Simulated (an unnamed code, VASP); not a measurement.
**Cross-check of Bi2Se3 between VASP and the unnamed code**

One calculation is typed for both programs; each brings its own data sets and cutoff. How far apart do they land? The cell is taken from a series of VASP runs on this material, whose earlier steps may have relaxed, scaled or displaced it; both programs get it as it stands.

Method: plane waves, with VASP 6.6.1 beside it; band structure at LDA, spin-orbit coupling and single point at LDA, spin-orbit coupling, in the unnamed code.

### Step 1. The starting structure

Symmetry: R-3m, No. 166, trigonal system. Conventional cell: a = 4.143 Å, b = 4.143 Å, c = 28.636 Å, α = 90.00°, β = 90.00°, γ = 120.00°. Nearest to Bi lie 6 Se at 2.86 to 3.06 Å. Nearest to Se lie 6 Bi at 3.06 Å. Nearest to Se lie 3 Bi at 2.86 Å. Farther neighbours and most contacts between anions are not listed.

Structure file:

```xyz
5
Lattice="2.0715 1.1960 9.5453 -2.0715 1.1960 9.5453 0.0000 -2.3920 9.5453" Properties=species:S:1:pos:R:3 pbc="T T T"
Bi    0.0000    0.0000   11.4521
Bi    0.0000    0.0000   17.1839
Se    0.0000    0.0000    0.0000
Se    0.0000    0.0000    6.0798
Se    0.0000    0.0000   22.5562
```

### Step 2. VASP: band structure, LDA, spin-orbit coupling

The same path points are solved in both programs, so levels can be compared one by one.

Lines of VASP's logs that name or quote its potential files are left out.

The input, INCAR:

```
SYSTEM = Bi2Se3
PREC = Accurate
ENCUT = 400
EDIFF = 1E-06
NELM = 100
ISMEAR = 0
SIGMA = 0.02
LREAL = .FALSE.
ALGO = Normal
GGA = CA
LNONCOLLINEAR = .TRUE.
MAGMOM = 0 0 0 0 0 0 0 0 0 0 0 0 0 0 0
NBANDS = 60
GGA_COMPAT = .FALSE.
LASPH = .TRUE.
LSORBIT = .TRUE.
LORBIT = 11
LWAVE = .FALSE.
LCHARG = .FALSE.
KPAR = 4
ISIF = 2
```

The input, POSCAR:

```
Bi2Se3
1.0
    2.0715000000      1.1959810000      9.5453330000
   -2.0715000000      1.1959810000      9.5453330000
    0.0000000000     -2.3919620000      9.5453330000
Bi Se
2 3
Direct
    0.3999205240      0.3999205240      0.3999205240
    0.6000794760      0.6000794760      0.6000794760
    0.0000000000      0.0000000000      0.0000000000
    0.2123132448      0.2123132448      0.2123132448
    0.7876867552      0.7876867552      0.7876867552
```

The input, KPOINTS:

```
Automatic mesh
0
Gamma
6 6 6
0 0 0
```

The input, KPOINTS_OPT:

```
Line mode
16
Line-mode
Reciprocal
  0.00000000   0.00000000   0.00000000 GAMMA
  0.50000000   0.00000000   0.00000000 L

  0.50000000   0.00000000   0.00000000 L
  0.50000000   0.17713253  -0.17713253 B1

  0.82286747   0.50000000   0.17713253 B
  0.50000000   0.50000000   0.50000000 Z

  0.50000000   0.50000000   0.50000000 Z
  0.00000000   0.00000000   0.00000000 GAMMA

  0.00000000   0.00000000   0.00000000 GAMMA
  0.33856627   0.00000000  -0.33856627 X

  0.66143373   0.33856627   0.00000000 Q
  0.50000000   0.50000000   0.00000000 F

  0.50000000   0.50000000   0.00000000 F
  0.66143373   0.66143373   0.17713253 P1

  0.66143373   0.66143373   0.17713253 P1
  0.50000000   0.50000000   0.50000000 Z

  0.50000000   0.00000000   0.00000000 L
  0.82286747   0.33856627   0.33856627 P
```

The projector-augmented-wave data sets are Bi_d and Se (LDA family, release 64).

Started as:

```bash
> mpirun -np 4 vasp_ncl
```

Numbers of over 12 decimals in the logs are rounded to 6 here.

What it wrote:

```text
[banner, memory and clock lines left out]
running    4 mpi-ranks, on    1 nodes
 distrk:  each k-point on    1 cores,    4 groups
 distr:  one band on    1 cores,    1 groups

 POSCAR found type information on POSCAR BiSe
 POSCAR found :  2 types and       5 ions
 LDA part: xc-table for (Slater(with rela. corr.)+CA(PZ))
 , standard interpolation
 POSCAR, INCAR and KPOINTS ok, starting setup
 FFT: planning ... GRIDC
 FFT: planning ... GRID_SOFT
 FFT: planning ... GRID
 WAVECAR not read
 entering main loop
       N       E                     dE             d eps       ncg     rms          rms(c)
DAV:   1     0.463457350973E+03    0.46346E+03   -0.19456E+04  3840   0.139E+03
DAV:   2     0.422263213143E+02   -0.42123E+03   -0.40435E+03  4000   0.390E+02
DAV:   3    -0.214662498850E+02   -0.63693E+02   -0.60884E+02  4720   0.172E+02
DAV:   4    -0.252216884084E+02   -0.37554E+01   -0.36686E+01  4560   0.432E+01
DAV:   5    -0.253907714669E+02   -0.16908E+00   -0.16845E+00  5152   0.881E+00    0.503E+00
DAV:   6    -0.247901064674E+02    0.60066E+00   -0.93088E-01  4788   0.656E+00    0.314E+00
DAV:   7    -0.247856517989E+02    0.44547E-02   -0.30822E-01  4340   0.249E+00    0.166E+00
DAV:   8    -0.247830805161E+02    0.25713E-02   -0.43254E-02  4524   0.128E+00    0.628E-01
DAV:   9    -0.247820436012E+02    0.10369E-02   -0.23994E-03  5048   0.426E-01    0.241E-01
DAV:  10    -0.247821191258E+02   -0.75525E-04   -0.14919E-03  4224   0.170E-01    0.631E-02
DAV:  11    -0.247821106798E+02    0.84460E-05   -0.75373E-05  5812   0.696E-02    0.293E-02
DAV:  12    -0.247821174863E+02   -0.68065E-05   -0.54216E-05  4196   0.401E-02    0.137E-02
DAV:  13    -0.247821182966E+02   -0.81036E-06   -0.10903E-05  4012   0.191E-02    0.330E-03
DAV:  14    -0.247821181522E+02    0.14445E-06   -0.11926E-06  2912   0.795E-03
   1 F= -.24782118E+02 E0= -.24782118E+02  d E =-.725588E-16  mag=    -0.0000    -0.0000     0.0000
 Start KPOINTS_OPT (optional k-point list driver)
k-point batch [1-32\144]
       N       E                     dE             ncg
DAV:   1     0.305479814868E+04   -0.26092E+05     3848
DAV:   2    -0.104296831437E+05   -0.13484E+05     4068
DAV:   3    -0.123957923542E+05   -0.19661E+04     4648
DAV:   4    -0.125103611333E+05   -0.11457E+03     4536
DAV:   5    -0.125155225821E+05   -0.51614E+01     5256
DAV:   6    -0.125156498565E+05   -0.12727E+00     5252
DAV:   7    -0.125156538816E+05   -0.40252E-02     5800
DAV:   8    -0.125156539473E+05   -0.65721E-04     5452
DAV:   9    -0.125156539491E+05   -0.18013E-05     3124
DAV:  10    -0.125156539495E+05   -0.36654E-06     2804
[...]
k-point batch [129-144\144]
       N       E                     dE             ncg
DAV:   1     0.109921624077E+05   -0.18120E+05     1920
DAV:   2     0.424880357370E+04   -0.67434E+04     2064
DAV:   3     0.330301543249E+04   -0.94579E+03     2264
DAV:   4     0.324919985482E+04   -0.53816E+02     2288
DAV:   5     0.324679799694E+04   -0.24019E+01     2600
DAV:   6     0.324672977073E+04   -0.68226E-01     2752
DAV:   7     0.324672782448E+04   -0.19462E-02     2824
DAV:   8     0.324672778261E+04   -0.41877E-04     2864
DAV:   9     0.324672778165E+04   -0.95965E-06     1596
```

From OUTCAR (step 2):

```text
ion  position               nearest neighbor table
   1  0.400  0.400  0.400-   5 2.86   5 2.86   5 2.86   3 3.06   3 3.06   3 3.06
   2  0.600  0.600  0.600-   4 2.86   4 2.86   4 2.86   3 3.06   3 3.06   3 3.06
   3  0.000  0.000  0.000-   2 3.06   1 3.06   2 3.06   2 3.06   1 3.06   1 3.06
   4  0.212  0.212  0.212-   2 2.86   2 2.86   2 2.86
   5  0.788  0.788  0.788-   1 2.86   1 2.86   1 2.86

  LATTYP: Found a trigonal (rhomboedric) cell.
 ALAT       =     9.8404707653
 COS(alpha) =     0.9113725773

 Subroutine GETGRP returns: Found 12 space group operations
 (whereof 12 operations were pure point group operations)

The static configuration has the point symmetry D_3d.

 Found     32 irreducible k-points:

   k-points           NKPTS =     32   k-points in BZ     NKDIM =     32   number of bands    NBANDS=     60

   dimension x,y,z NGX =    64 NGY =   64 NGZ =   64
   dimension x,y,z NGXF=   128 NGYF=  128 NGZF=  128

   ENCUT  =  400.0 eV  29.40 Ry    5.42 a.u.  16.05 16.05 16.05*2*pi/ulx,y,z

   NELECT =      48.0000    total number of electrons

 k-points in reciprocal lattice and weights: Automatic mesh
   0.00000000  0.00000000  0.00000000       0.005
   0.16666667  0.00000000  0.00000000       0.028
   0.33333333  0.00000000  0.00000000       0.028
   0.50000000  0.00000000  0.00000000       0.014
   0.16666667  0.16666667  0.00000000       0.028
   0.33333333  0.16666667  0.00000000       0.056
   0.50000000  0.16666667  0.00000000       0.056
  -0.33333333  0.16666667  0.00000000       0.056
  -0.16666667  0.16666667  0.00000000       0.028
[...]
-0.33333333  0.50000000  0.33333333       0.028
   0.50000000  0.50000000  0.50000000       0.005

 average (electrostatic) potential at core
       1-106.1348       2-106.1348       3 -59.2690       4 -59.4659       5 -59.4659

 E-fermi :   4.6197

 k-point     1 :       0.0000    0.0000    0.0000
  band No.  band energies     occupation
    ...
     44       3.4574      1.00000
     45       3.7287      1.00000
     46       3.7287      1.00000
     47       4.4552      1.00000
     48       4.4552      1.00000
     49       4.8085      0.00000
     50       4.8085      0.00000
     51       5.9985      0.00000
     52       5.9985      0.00000
     53       6.0842      0.00000
    ...

 k-point     2 :       0.1667    0.0000    0.0000
  band No.  band energies     occupation
    ...
     44       3.5891      1.00000
     45       3.7618      1.00000
     46       3.7618      1.00000
     47       4.1526      1.00000
     48       4.1526      1.00000
     49       5.6733      0.00000
     50       5.6733      0.00000
     51       5.9908      0.00000
     52       5.9908      0.00000
     53       7.0044      0.00000
    ...

 k-point     3 :       0.3333    0.0000    0.0000
  band No.  band energies     occupation
    ...
     44       3.3049      1.00000
     45       3.5962      1.00000
     46       3.5962      1.00000
     47       4.2605      1.00000
     48       4.2605      1.00000
     49       5.5067      0.00000
     50       5.5067      0.00000
     51       6.7796      0.00000
     52       6.7796      0.00000
     53       7.1367      0.00000
    ...

  Total       -1.1088149     -1.1088147     -1.1148709      0.0000000      0.0000000      0.0000000
  in kB      -12.5203964    -12.5203947    -12.5887790      0.0000000      0.0000000      0.0000000
  external PRESSURE =     -12.5431900 kB  Pullay stress =       0.0000000 kB

  energy-cutoff  :      400.00
  volume of cell :      141.89
      direct lattice vectors                 reciprocal lattice vectors
     2.071500000  1.195981000  9.545333000     0.241370987  0.139355614  0.034921080
    -2.071500000  1.195981000  9.545333000    -0.241370987  0.139355614  0.034921080
     0.000000000 -2.391962000  9.545333000     0.000000000 -0.278711228  0.034921080

 POSITION                                       TOTAL-FORCE (eV/Angst)
 -----------------------------------------------------------------------------------
      0.00000      0.00000     11.45212         0.000000      0.000000     -0.063080
      0.00000      0.00000     17.18388         0.000000     -0.000000      0.063080
      0.00000      0.00000      0.00000        -0.000000      0.000000     -0.000000
      0.00000      0.00000      6.07980         0.000000     -0.000000     -0.125428
      0.00000      0.00000     22.55620         0.000000      0.000000      0.125428
 -----------------------------------------------------------------------------------
    total drift:                               -0.000000     -0.000000      0.000000

  FREE ENERGIE OF THE ION-ELECTRON SYSTEM (eV)
  ---------------------------------------------------
  free  energy   TOTEN  =       -24.7821181522 eV

  energy  without entropy=      -24.7821181522  energy(sigma->0) =      -24.78211815

 Spin-Orbit-Coupling matrix elements
 Ion:    1  E_soc:     -1.3787969
 Ion:    2  E_soc:     -1.3787969
 Ion:    3  E_soc:     -0.0429981
 Ion:    4  E_soc:     -0.0553181
 Ion:    5  E_soc:     -0.0553181

 total charge
# of ion       s       p       d       tot
------------------------------------------
    1        1.608   1.111   9.961  12.680
    2        1.608   1.111   9.961  12.680
    3        1.481   2.309   0.022   3.812
    4        1.498   2.244   0.022   3.765
    5        1.498   2.244   0.022   3.765
--------------------------------------------------
tot          7.694   9.019  19.989  36.701

 magnetization (x)
# of ion       s       p       d       tot
------------------------------------------
    1        0.000  -0.000  -0.000  -0.000
    2        0.000  -0.000  -0.000  -0.000
    3       -0.000  -0.000  -0.000  -0.000
    4        0.000   0.000   0.000   0.000
    5        0.000   0.000   0.000   0.000
--------------------------------------------------
tot         -0.000  -0.000  -0.000  -0.000

 magnetization (y)
# of ion       s       p       d       tot
------------------------------------------
    1        0.000   0.000   0.000   0.000
    2        0.000   0.000   0.000   0.000
    3        0.000   0.000  -0.000   0.000
    4        0.000   0.000   0.000   0.000
    5        0.000  -0.000  -0.000  -0.000
--------------------------------------------------
tot          0.000  -0.000   0.000  -0.000

 magnetization (z)
# of ion       s       p       d       tot
------------------------------------------
    1        0.000   0.000   0.000   0.000
    2        0.000   0.000   0.000   0.000
    3        0.000   0.000   0.000   0.000
    4        0.000   0.000   0.000   0.000
    5        0.000   0.000   0.000   0.000
--------------------------------------------------
tot          0.000   0.000   0.000   0.000

[... 3 further parts left out ...]
```

The run ends at a pressure of -1.25 GPa, with forces up to 0.13 eV/Å.

(Part 1 of 3 ends here.)

[Lines on the potential files, build, host, timing and source positions are cut from VASP's logs without a mark.]

[Logs are printed without paths, hosts, clocks, repeated set-up lines and the standing remarks that a program may print on its own settings, such as how far it seeks lower states.]

[Hosts, paths, dates, database ids (printed as entryN), source tags and the programs' standing remarks are cut or masked in the printed files.]
